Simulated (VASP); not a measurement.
# BaHg in VASP: further runs

BaHg is run at these levels: PBEsol; tasks: single point.

Program: VASP 6.6.1. These are calculated values, not measurements. Logs are shortened: lines on timing, memory, paths and dates and some standing lists are left out, and cuts for length are marked.

### 1 The cell of the first run

Symmetry: Pm-3m, No. 221, cubic system. Conventional cell: a = 4.179 Å, b = 4.179 Å, c = 4.179 Å, α = 90.00°, β = 90.00°, γ = 90.00°. Ba (site symmetry m-3m) has 8 Hg at 3.62 Å and 6 Ba at 4.18 Å within 4.8 Å. Within 4.8 Å of Hg (site symmetry m-3m) lie 8 Ba at 3.62 Å and 6 Hg at 4.18 Å.

### 2 Single point, PBEsol

Contents of INCAR:

```
ALGO = Normal ; EDIFF = 1E-6
ENCUT = 520 ; GGA = PS
ISIF = 2 ; ISMEAR = 0
LASPH = T ; LCHARG = F
LREAL = F ; LWAVE = F
NBANDS = 18 ; NELM = 80
PREC = Accurate ; SIGMA = 0.1
```

Contents of KPOINTS:

```
k-points
0
Gamma
  8 8 8
```

Contents of POSCAR:

```
BaHg
1.0
    4.1787600000      0.0000000000      0.0000000000
    0.0000000000      4.1787600000      0.0000000000
    0.0000000000      0.0000000000      4.1787600000
Ba Hg
1 1
Direct
    0.0000000000      0.0000000000      0.0000000000
    0.5000000000      0.5000000000      0.5000000000
```

Potentials or basis: VASP PAW PBE potentials, release 64 (Ba_sv, Hg).

On the command line:

```console
cat potpaw_PBE.64/Ba_sv/POTCAR potpaw_PBE.64/Hg/POTCAR > POTCAR
mpirun -np 1 vasp_std > vasp.out
```

OUTCAR:

```text
EDIFF = 1E-6
   ENCUT = 520
   GGA = PS
   ISIF = 2
   ISMEAR = 0
   LASPH = T
   LREAL = F
   NELM = 80
   PREC = Accurate

 ion  position               nearest neighbor table
   1  0.000  0.000  0.000-   2 3.62   2 3.62   2 3.62   2 3.62   2 3.62   2 3.62   2 3.62   2 3.62

   2  0.500  0.500  0.500-   1 3.62   1 3.62   1 3.62   1 3.62   1 3.62   1 3.62   1 3.62   1 3.62

  LATTYP: Found a simple cubic cell.
 ALAT       =     4.1787600000

  Lattice vectors:

 A1 = (   4.1787600000,   0.0000000000,   0.0000000000)
 A2 = (   0.0000000000,   4.1787600000,   0.0000000000)
 A3 = (   0.0000000000,   0.0000000000,   4.1787600000)

Analysis of symmetry for initial positions (statically):
=====================================================================
 Subroutine PRICEL returns:
 Original cell was already a primitive cell.

 Routine SETGRP: Setting up the symmetry group for a
 simple cubic supercell.

 Subroutine GETGRP returns: Found 48 space group operations
 (whereof 48 operations were pure point group operations)
 out of a pool of 48 trial point group operations.

The static configuration has the point symmetry O_h .

Analysis of symmetry for dynamics (positions and initial velocities):
=====================================================================
 Subroutine PRICEL returns:
 Original cell was already a primitive cell.

 Routine SETGRP: Setting up the symmetry group for a
 simple cubic supercell.

 Subroutine GETGRP returns: Found 48 space group operations
 (whereof 48 operations were pure point group operations)
 out of a pool of 48 trial point group operations.

The dynamic configuration has the point symmetry O_h .

 Subroutine INISYM returns: Found 48 space group operations
 (whereof 48 operations are pure point group operations),
 and found     1 'primitive' translations

----------------------------------------------------------------------------------------

                                     Primitive cell

  volume of cell :      72.9697

  direct lattice vectors                    reciprocal lattice vectors
     4.178760000  0.000000000  0.000000000     0.239305440  0.000000000  0.000000000
     0.000000000  4.178760000  0.000000000     0.000000000  0.239305440  0.000000000
     0.000000000  0.000000000  4.178760000     0.000000000  0.000000000  0.239305440

  length of vectors
     4.178760000  4.178760000  4.178760000     0.239305440  0.239305440  0.239305440

  position of ions in fractional coordinates (direct lattice)
     0.000000000  0.000000000  0.000000000
     0.500000000  0.500000000  0.500000000

  ion indices of the primitive-cell ions
   primitive index   ion index
                 1           1
                 2           2

----------------------------------------------------------------------------------------

 KPOINTS: k-points

Automatic generation of k-mesh.
 Grid dimensions read from file:
 generate k-points for:    8    8    8

 Generating k-lattice:

  Cartesian coordinates                     Fractional coordinates (reciprocal lattice)
     0.029913180  0.000000000  0.000000000     0.125000000  0.000000000  0.000000000
     0.000000000  0.029913180  0.000000000     0.000000000  0.125000000  0.000000000
     0.000000000  0.000000000  0.029913180     0.000000000  0.000000000  0.125000000

  Length of vectors
     0.029913180  0.029913180  0.029913180

  Shift w.r.t. Gamma in fractional coordinates (k-lattice)
     0.000000000  0.000000000  0.000000000

 Subroutine IBZKPT returns following result:
 ===========================================

 Found     35 irreducible k-points:

 Following reciprocal coordinates:
            Coordinates               Weight
  0.000000  0.000000  0.000000      1.000000
  0.125000  0.000000  0.000000      6.000000
  0.250000  0.000000  0.000000      6.000000
  0.375000  0.000000  0.000000      6.000000
  0.500000  0.000000  0.000000      3.000000
  0.125000  0.125000  0.000000     12.000000
[... 16 lines left out ...]
  0.375000  0.375000  0.125000     24.000000
  0.500000  0.375000  0.125000     24.000000
 [... further k-points ...]
   k-points           NKPTS =     35   k-points in BZ     NKDIM =     35   number of bands    NBANDS=     18
   number of dos      NEDOS =    301   number of ions     NIONS =      2
   total plane-waves  NPLWV =  32768
   dimension x,y,z NGX =    32 NGY =   32 NGZ =   32
   dimension x,y,z NGXF=    64 NGYF=   64 NGZF=   64
   ions per type =               1   1
   NGX,Y,Z   is equivalent  to a cutoff of  12.73, 12.73, 12.73 a.u.
   NGXF,Y,Z  is equivalent  to a cutoff of  25.46, 25.46, 25.46 a.u.
 SYSTEM =  unknown system
   PREC   = accura    normal or accurate (medium, high low for compatibility)
   ISTART =      0    job   : 0-new  1-cont  2-samecut
   ICHARG =      2    charge: 1-file 2-atom 10-const
   ISPIN  =      1    spin polarized calculation?
   LNONCOLLINEAR =      F non collinear calculations
   LSORBIT =      F    spin-orbit coupling
   LASPH  =      T    aspherical Exc in radial PAW
   ENCUT  =  520.0 eV  38.22 Ry    6.18 a.u.   7.77  7.77  7.77*2*pi/ulx,y,z
   NELM   =     80;   NELMIN=  2; NELMDL= -5     # of ELM steps
   EDIFF  = 0.1E-05   stopping-criterion for ELM
   LREAL  =      F    real-space projection
   EDIFFG = 0.1E-04   stopping-criterion for IOM
   NSW    =      0    number of steps for IOM
   IBRION =     -1    ionic relax: 0-MD 1-quasi-New 2-CG
   NFREE  =      0    steps in history (QN), initial steepest desc. (CG)
   ISIF   =      2    stress and relaxation
   ISYM   =      2    0-nonsym 1-usesym 2-fastsym
   POTIM  = 0.5000    time-step for ionic-motion
   TEBEG  =    0.0;   TEEND  =   0.0 temperature during run
   PSTRESS=    0.0 pullay stress
   NELECT =      22.0000    total number of electrons
   NUPDOWN=      -1.0000    fix difference up-down
   EMIN   =  10.00;   EMAX   =-10.00  energy-range for DOS
   EFERMI =   0.00;   METHOD = LEGACY
   ISMEAR =     0;   SIGMA  =   0.10  broadening in eV -4-tet -1-fermi 0-gaus
   EFERMI_NEDOS =   21; number of points for ismear=-14 and -15
   IALGO  =     38    algorithm
   IMIX   =      4    mixing-type and parameters
     AMIX     =   0.40;   BMIX     =  1.00
     AMIX_MAG =   1.60;   BMIX_MAG =  1.00
  volume/ion in A,a.u.               =      36.48       246.21
  Fermi-wavevector in a.u.,A,eV,Ry     =   1.097745  2.074438 16.395632  1.205045
  Thomas-Fermi vector in A             =   2.234111
   LORBIT       =      0    0 simple, 1 ext, 2 COOP (PROOUT), +10 PAW based schemes
   GGA     = PS    functional components
   LHFCALC =     F    Hartree Fock is set to
   AEXX    =    0.0000 exact exchange contribution
   IVDW    =     0    specifies the selected vdW correction
   LEPSILON=     F    determine dielectric tensor
   LRPA    =     F    only Hartree local field effects (RPA)
 non-spin polarized calculation
 Gauss-broadening in eV      SIGMA  =   0.10
  energy-cutoff  :      520.00
  volume of cell :       72.97
 maximum number of plane-waves:      1996
 NGX is ok and might be reduce to    32
   NGX = 15   NGY = 15   NGZ = 15

 number of electron      21.9999999 magnetization

 Free energy of the ion-electron system (eV)
  ---------------------------------------------------
  ext. energy  EPLUGINS =         0.00000000
  ---------------------------------------------------
  free energy    TOTEN  =        -3.80563851 eV

  energy without entropy =       -3.79780742  energy(sigma->0) =       -3.80172297

 E-fermi :   2.4509     XC(G=0):  -9.2220

 val. band max:        2.4245402536   @ k =   0.2500   0.1250   0.0000
 cond. band min:       2.5275724821   @ k =   0.2500   0.2500   0.1250
 fundamental gap:      0.1030322286
 Fermi energy:         2.4509280557

 k-point     1 :       0.0000    0.0000    0.0000
  band No.  band energies     occupation
      1     -25.9439      2.00000
      2     -10.9449      2.00000
      3     -10.9449      2.00000
      4     -10.9449      2.00000
      5      -4.7121      2.00000
      6      -4.7121      2.00000
[... 10 lines left out ...]
     17       7.2633      0.00000
     18       7.2633      0.00000

 k-point     2 :       0.1250    0.0000    0.0000
  band No.  band energies     occupation
      1     -25.9389      2.00000
      2     -11.0332      2.00000
      3     -10.9399      2.00000
      4     -10.9399      2.00000
      5      -4.7047      2.00000
      6      -4.6723      2.00000
[... 10 lines left out ...]
     17       8.0595      0.00000
     18       8.0595      0.00000

 k-point     3 :       0.2500    0.0000    0.0000
  band No.  band energies     occupation
      1     -25.9268      2.00000
      2     -11.2353      2.00000
      3     -10.9279      2.00000
      4     -10.9279      2.00000
      5      -4.6866      2.00000
      6      -4.5778      2.00000
[... 10 lines left out ...]
     17       9.1903      0.00000
     18       9.1903      0.00000

 k-point     4 :       0.3750    0.0000    0.0000
  band No.  band energies     occupation
      1     -25.9146      2.00000
      2     -11.4240      2.00000
      3     -10.9158      2.00000
      4     -10.9158      2.00000
      5      -4.6683      2.00000
      6      -4.4937      2.00000
[... 10 lines left out ...]
     17       9.5191      0.00000
     18      10.3998      0.00000

 k-point     5 :       0.5000    0.0000    0.0000
  band No.  band energies     occupation
      1     -25.9096      2.00000
      2     -11.4987      2.00000
      3     -10.9107      2.00000
      4     -10.9107      2.00000
      5      -4.6608      2.00000
      6      -4.4933      2.00000
[... 10 lines left out ...]
     17       9.2610      0.00000
     18       9.7506      0.00000

 k-point     6 :       0.1250    0.1250    0.0000
  band No.  band energies     occupation
      1     -25.9339      2.00000
      2     -11.0397      2.00000
      3     -11.0116      2.00000
      4     -10.9343      2.00000
      5      -4.6831      2.00000
      6      -4.6492      2.00000
[... 10 lines left out ...]
     17       7.4348      0.00000
     18       8.6776      0.00000

 k-point     7 :       0.2500    0.1250    0.0000
  band No.  band energies     occupation
      1     -25.9220      2.00000
      2     -11.2243      2.00000
      3     -11.0059      2.00000
      4     -10.9208      2.00000
      5      -4.6634      2.00000
      6      -4.5632      2.00000
[... 10 lines left out ...]
     17       8.0760      0.00000
     18       9.5722      0.00000

 k-point     8 :       0.3750    0.1250    0.0000
  band No.  band energies     occupation
      1     -25.9100      2.00000
      2     -11.4075      2.00000
      3     -10.9891      2.00000
      4     -10.9072      2.00000
      5      -4.6484      2.00000
      6      -4.5243      2.00000
[... 10 lines left out ...]
     17       8.8833      0.00000
     18       9.8684      0.00000
[... 229 lines left out ...]
     17       8.3644      0.00000
     18       9.8139      0.00000

 k-point    20 :       0.2500    0.2500    0.1250
  band No.  band energies     occupation
      1     -25.9057      2.00000
      2     -11.2042      2.00000
      3     -11.1596      2.00000
      4     -10.9792      2.00000
      5      -4.5965      2.00000
      6      -4.5564      2.00000
[... 10 lines left out ...]
     17       8.0034      0.00000
     18       9.6485      0.00000

 k-point    21 :       0.3750    0.2500    0.1250
  band No.  band energies     occupation
      1     -25.8941      2.00000
      2     -11.3549      2.00000
      3     -11.1512      2.00000
      4     -10.9601      2.00000
      5      -4.6023      2.00000
      6      -4.5830      2.00000
[... 10 lines left out ...]
     17       8.0926      0.00000
     18       9.7012      0.00000

 k-point    22 :       0.5000    0.2500    0.1250
  band No.  band energies     occupation
      1     -25.8892      2.00000
      2     -11.4224      2.00000
      3     -11.1401      2.00000
      4     -10.9519      2.00000
      5      -4.6182      2.00000
      6      -4.5821      2.00000
[... 10 lines left out ...]
     17       8.3860      0.00000
     18       9.9326      0.00000

 k-point    23 :       0.3750    0.3750    0.1250
  band No.  band energies     occupation
      1     -25.8827      2.00000
      2     -11.3256      2.00000
      3     -11.3048      2.00000
      4     -10.9391      2.00000
      5      -4.6363      2.00000
      6      -4.5768      2.00000
[... 10 lines left out ...]
     17       8.1555      0.00000
     18       9.2697      0.00000

 k-point    24 :       0.5000    0.3750    0.1250
  band No.  band energies     occupation
      1     -25.8780      2.00000
      2     -11.3804      2.00000
      3     -11.2991      2.00000
      4     -10.9304      2.00000
      5      -4.6514      2.00000
      6      -4.5816      2.00000
[... 10 lines left out ...]
     17       8.3598      0.00000
     18       9.7307      0.00000

 [... further k-points ...]

------------------------ aborting loop because EDIFF is reached ----------------------------------------

  FORCE on cell =-STRESS in cart. coord.  units (eV):
  Direction    XX          YY          ZZ          XY          YZ          ZX
  --------------------------------------------------------------------------------------
  -------------------------------------------------------------------------------------
  Total       -0.5809619     -0.5809619     -0.5809619     -0.0000000      0.0000000     -0.0000000
  in kB      -12.7560421    -12.7560421    -12.7560421     -0.0000000      0.0000000     -0.0000000
  external PRESSURE =     -12.7560421 kB  Pullay stress =       0.0000000 kB

 VOLUME and BASIS-vectors are now :
 -----------------------------------------------------------------------------
  energy-cutoff  :      520.00
  volume of cell :       72.97
      direct lattice vectors                 reciprocal lattice vectors
     4.178760000  0.000000000  0.000000000     0.239305440  0.000000000  0.000000000
     0.000000000  4.178760000  0.000000000     0.000000000  0.239305440  0.000000000
     0.000000000  0.000000000  4.178760000     0.000000000  0.000000000  0.239305440

 POSITION                                       TOTAL-FORCE (eV/Angst)
 -----------------------------------------------------------------------------------
      0.00000      0.00000      0.00000         0.000000      0.000000      0.000000
      2.08938      2.08938      2.08938         0.000000      0.000000      0.000000
 -----------------------------------------------------------------------------------
    total drift:                                0.000000      0.000000     -0.000000

  FREE ENERGIE OF THE ION-ELECTRON SYSTEM (eV)
  ---------------------------------------------------
  free  energy   TOTEN  =        -3.8056385147 eV

  energy  without entropy=       -3.7978074199  energy(sigma->0) =       -3.80172297
```

Run time: 35 s. Hardware: 1 thread of Intel Xeon 8259CL, shared host; peak memory 0.2 GiB.

What came out:

* Free energy: -3.8056 eV
* Pressure: -1.3 GPa
* Band gap on the k mesh: zero (bands 11 and 12 overlap by 2.06 eV)

Caveat: the PAW data sets were made with another functional, which shifts forces and pressure a little; spin-orbit coupling is left out, which moves the levels of the heavy elements.

[end of part 1 of 2]

The gap in the log of VASP goes by the Fermi energy; the results here count the filled bands.